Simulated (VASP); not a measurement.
# Tl: molecular dynamics, part 3 of 3

What do the atoms of Tl do when heated? The start is a computed cell from the Materials Project.

VASP 6.6.1; LDA; plane waves and PAW (Tl).

So far. Step 2 (Relax the host): The run ended after 11 ionic steps, 0.195 eV below its first step, once forces and stress met EDIFFG = -0.02. Step 3 (Relax the host again, on a new basis): The start already met the threshold, so nothing moved.

## 4. Molecular dynamics (continued)

Parts of OUTCAR (step 4):

```text
 Found      8 irreducible k-points:

   k-points           NKPTS =      8   k-points in BZ     NKDIM =      8   number of bands    NBANDS=     80

   dimension x,y,z NGX =    36 NGY =   36 NGZ =   48
   dimension x,y,z NGXF=    72 NGYF=   72 NGZF=   96

   ENCUT  =  220.0 eV  16.17 Ry    4.02 a.u.  11.89 11.89 14.26*2*pi/ulx,y,z

   NELECT =     108.0000    total number of electrons

 E-fermi :   4.8240

 k-point     1 :       0.0000    0.0000    0.0000
  band No.  band energies     occupation
    ...
     50       4.3921      1.99845
     51       4.5185      1.98747
     52       4.6142      1.94019
     53       4.6416      1.90735
     54       4.8563      0.73871
     55       4.9054      0.41172
     56       4.9534      0.20933
     57       5.0282      0.06550
     58       5.1373      0.01102
     59       5.1926      0.00442
    ...

 k-point     2 :       0.5000    0.0000    0.0000
  band No.  band energies     occupation
    ...
     52       4.2846      1.99974
     53       4.3635      1.99904
     54       4.4111      1.99788
     55       4.4999      1.99078
     56       4.5770      1.96727
     57       5.5874      0.00001
     58       5.6756      0.00000
     59       5.7978      0.00000
     60       5.9067      0.00000
     61       5.9949      0.00000
    ...

  Total       11.0327356      9.4147739     -8.0158891      0.4880885     -0.1124490      0.5607006
  in kB       17.8945196     15.2702705    -13.0013526      0.7916540     -0.1823863      0.9094271
  external PRESSURE =       6.7211458 kB  Pullay stress =       0.0000000 kB

  energy-cutoff  :      220.00
  volume of cell :      987.81
      direct lattice vectors                 reciprocal lattice vectors
     9.834766678  0.000000000  0.000000000     0.101680094  0.058705030  0.000000000
    -4.917383339  8.517157783  0.000000000     0.000000000  0.117410059  0.000000000
     0.000000000  0.000000000 11.792747379     0.000000000  0.000000000  0.084797882

 POSITION                                       TOTAL-FORCE (eV/Angst)
 -----------------------------------------------------------------------------------
      1.53599      0.79095      8.78711        -0.115394      0.205692     -0.061881
      0.04166      3.76947      8.74755         0.144890      0.034391      0.302866
     -1.79494      6.54173      8.75912         0.184734     -0.002721      0.306796
      4.80315      0.96266      8.82916         0.043067     -0.214085      0.119447
      3.21111      3.71721      8.69504         0.185374      0.027417      0.365746
      1.52891      6.56949      8.71940         0.119793      0.347171      0.105545
      8.05511      1.21692      8.83625         0.268569     -1.061273      0.198602
      6.59456      3.70078      8.81029        -0.453263      0.647453      0.012322
      4.86658      6.48597      8.74463        -0.278424      0.032643      0.080515
     -4.76427      8.48517      5.83225        -0.062337      0.085010      0.304760
     -1.34261      2.74856      6.01317        -0.167538      0.012298     -0.239821
     -3.23730      5.61710      5.85802        -0.231314     -0.092884      0.043162
     -1.48960      8.47811      6.01230        -0.052975      0.101281     -0.190068
      1.84391      3.03412      5.93027        -0.694004     -0.591039     -0.257991
     -0.08640      5.65230      5.92038         0.158870      0.191765     -0.137439
      6.66155      0.10979      5.83059        -0.066993     -0.157625      0.085065
      4.81192      2.94387      5.85053         0.785208     -0.148422      0.359995
      3.18530      5.73421      5.83122         0.164240      0.584673     -0.046037
     -0.01984      2.04233      2.85187         0.095596      0.151485     -0.092159
     -1.68828      4.84366      3.10578         0.039987      0.097317      0.016057
     -3.56281      7.76455      3.08768         1.043390     -0.024070     -0.149542
      3.50159      2.02447      3.09379        -0.507109     -0.582612     -0.285947
      1.73812      4.83697      2.81248        -0.085623     -0.347629      0.230039
      0.07432      7.50553      2.86968        -0.187303      0.298979      0.058002
      6.65405      1.97603      3.25727         0.167111     -0.236124     -0.270529
      4.93380      4.69088      3.06466         0.194641      0.216729     -0.190120
      3.41053      7.45771      2.86047        -0.618445      0.343746     -0.131799
     -4.72687      8.49438     11.66430        -0.641948      0.119623     -0.027963
      8.12878      2.87804     11.73614        -0.362454     -0.716250      0.054485
      6.50487      5.70845      0.34247        -0.033304     -0.010204     -0.151202
      3.25650      0.03395      0.11014         0.332389     -0.151104      0.061292
      1.71499      2.84305     11.77271         0.046184     -0.376282     -0.081968
     -0.06711      5.27504      0.22268        -0.108738      0.860263     -0.255978
      1.49298      8.29384     11.68679         0.106608      0.274128     -0.005105
      4.84585      2.91279     11.75570         0.268910     -0.051099     -0.031041
      3.14466      5.68591     11.65670         0.337854      0.139951     -0.114852
 -----------------------------------------------------------------------------------
    total drift:                                0.020247      0.008595     -0.016745

  FREE ENERGIE OF THE ION-ELECTRON SYSTEM (eV)
  ---------------------------------------------------
  free  energy   TOTEN  =      -104.3504459708 eV

  energy  without entropy=     -104.1353470004  energy(sigma->0) =     -104.24289649

[... 7 further parts left out ...]
```

The trajectory, sampled:

```tsv
time (fs)	T (K)	potential (meV/atom)
2.0	700	0.0
18.0	667	0.8
34.0	658	3.4
50.0	658	7.5
66.0	583	12.5
82.0	646	15.2
98.0	684	16.9
114.0	720	20.1
128.0	569	20.6
144.0	769	21.5
160.0	827	24.9
176.0	579	28.9
192.0	722	31.0
208.0	650	32.7
224.0	734	33.1
240.0	650	34.4
```

Mean square displacement at the end: Tl 0.047 Å².

Positions (Å) and forces (eV/Å) at 240.0 fs:

```xyz
36
Lattice="9.835 0.000 0.000 -4.917 8.517 0.000 0.000 0.000 11.793" Properties=species:S:1:pos:R:3:forces:R:3 pbc="T T T"
Tl    1.536    0.791    8.787   -0.115    0.206   -0.062
Tl    0.042    3.769    8.748    0.145    0.034    0.303
Tl   -1.795    6.542    8.759    0.185   -0.003    0.307
Tl    4.803    0.963    8.829    0.043   -0.214    0.119
Tl    3.211    3.717    8.695    0.185    0.027    0.366
Tl    1.529    6.569    8.719    0.120    0.347    0.106
Tl    8.055    1.217    8.836    0.269   -1.061    0.199
Tl    6.595    3.701    8.810   -0.453    0.647    0.012
Tl    4.867    6.486    8.745   -0.278    0.033    0.081
Tl   -4.764    8.485    5.832   -0.062    0.085    0.305
Tl   -1.343    2.749    6.013   -0.168    0.012   -0.240
Tl   -3.237    5.617    5.858   -0.231   -0.093    0.043
Tl   -1.490    8.478    6.012   -0.053    0.101   -0.190
Tl    1.844    3.034    5.930   -0.694   -0.591   -0.258
Tl   -0.086    5.652    5.920    0.159    0.192   -0.137
Tl    6.662    0.110    5.831   -0.067   -0.158    0.085
Tl    4.812    2.944    5.851    0.785   -0.148    0.360
Tl    3.185    5.734    5.831    0.164    0.585   -0.046
Tl   -0.020    2.042    2.852    0.096    0.151   -0.092
Tl   -1.688    4.844    3.106    0.040    0.097    0.016
Tl   -3.563    7.765    3.088    1.043   -0.024   -0.150
Tl    3.502    2.024    3.094   -0.507   -0.583   -0.286
Tl    1.738    4.837    2.812   -0.086   -0.348    0.230
Tl    0.074    7.506    2.870   -0.187    0.299    0.058
Tl    6.654    1.976    3.257    0.167   -0.236   -0.271
Tl    4.934    4.691    3.065    0.195    0.217   -0.190
Tl    3.411    7.458    2.860   -0.618    0.344   -0.132
Tl   -4.727    8.494   11.664   -0.642    0.120   -0.028
Tl    8.129    2.878   11.736   -0.362   -0.716    0.054
Tl    6.505    5.708    0.342   -0.033   -0.010   -0.151
Tl    3.256    0.034    0.110    0.332   -0.151    0.061
Tl    1.715    2.843   11.773    0.046   -0.376   -0.082
Tl   -0.067    5.275    0.223   -0.109    0.860   -0.256
Tl    1.493    8.294   11.687    0.107    0.274   -0.005
Tl    4.846    2.913   11.756    0.269   -0.051   -0.031
Tl    3.145    5.686   11.657    0.338    0.140   -0.115
```

This step gave:

```yaml
electronic_cycles: 495
electrons: 108
mean_temperature_over_the_second_half: 671.6 K
mean_potential_energy_over_the_second_half: -2.905 eV/atom
```

Second half of the stage. The pair distribution g(r), Tl-Tl by r; read off at these points:

r (Å), pair distribution g(r), Tl-Tl and a bar:
```
     0.04       0.00 
     0.21       0.00 
     0.47       0.00 
     0.64       0.00 
     0.90       0.00 
     1.07       0.00 
     1.24       0.00 
     1.50       0.00 
     1.67       0.00 
     1.84       0.00 
     2.10       0.00 
     2.27       0.00 
     2.53       0.00 
     2.70       0.00 
     2.87       0.25 ##
     3.13       1.97 ##############
     3.30       4.34 ##############################
     3.39       4.36 ##############################
     3.47       4.35 ##############################
     3.73       0.74 #####
     3.90       0.12 #
     4.16       0.03 
     4.33       0.03 
     4.50       0.28 ##
     4.76       1.13 ########
     4.84       1.40 ##########
     4.93       1.27 #########
     5.10       0.17 #
     5.36       0.18 #
     5.53       1.17 ########
     5.79       2.93 ####################
     5.96       1.82 #############
```

Beyond half the shortest lattice vector, 4.9 Å, g(r) counts periodic images.

From every step, with the plain mean of all displacements taken off; figures from the saved frames alone differ a little. Mean square displacement, Tl against time:

time (fs), mean square displacement, Tl (Å²) and a bar:
```
       10     0.0005 
       20     0.0017 #
       30     0.0037 ##
       40     0.0063 ####
       50     0.0094 ######
       60     0.0129 ########
       70     0.0157 ##########
       80     0.0186 ############
       90     0.0211 #############
      100     0.0232 ###############
      110     0.0267 #################
      120     0.0290 ###################
      130     0.0297 ###################
      140     0.0306 ####################
      150     0.0320 #####################
      160     0.0346 ######################
      170     0.0368 ########################
      180     0.0394 #########################
      190     0.0405 ##########################
      200     0.0419 ###########################
      210     0.0436 ############################
      220     0.0451 #############################
      230     0.0464 ##############################
```

## 5. Results

| Item | Value |
| --- | --- |
| stage 1 (andersen, 700 to 700 K) | mean temperature over the second half 672 K |

Over the second half of the last stage the temperature averages 672 K, against a target of 700 K at its end. The stage lasts 238 fs, and over its second half the mean square displacements average 0.038 Å² for Tl. The run is short and the cell small, so averages carry sampling noise and a crystal can overheat past its melting point. Pair distances beyond half the cell's width count periodic images.

Run times and hardware (VASP, LDA, Tl), all on 4 MPI ranks of AMD EPYC 7R43 (Zen 3), shared host:

| run | atoms | k-mesh | cutoff | runs | wall time |
| --- | --- | --- | --- | --- | --- |
| cell relaxation | 4 | 8×8×2 | 350 eV | 2 | 5 to 42 s each |
| dynamics of 120 steps | 36 | 2×2×2 | 220 eV | 1 | 27 min |

[Lines on the potential files, build, host, timing and source positions are cut from VASP's logs without a mark.]

[Logs are printed without paths, hosts, clocks, repeated set-up lines and the standing remarks that a program may print on its own settings, such as how far it seeks lower states.]

[Hosts, paths, dates, database ids (printed as entryN), source tags and the programs' standing remarks are cut or masked in the printed files.]

[Runs that stopped without an error message from VASP are left out.]
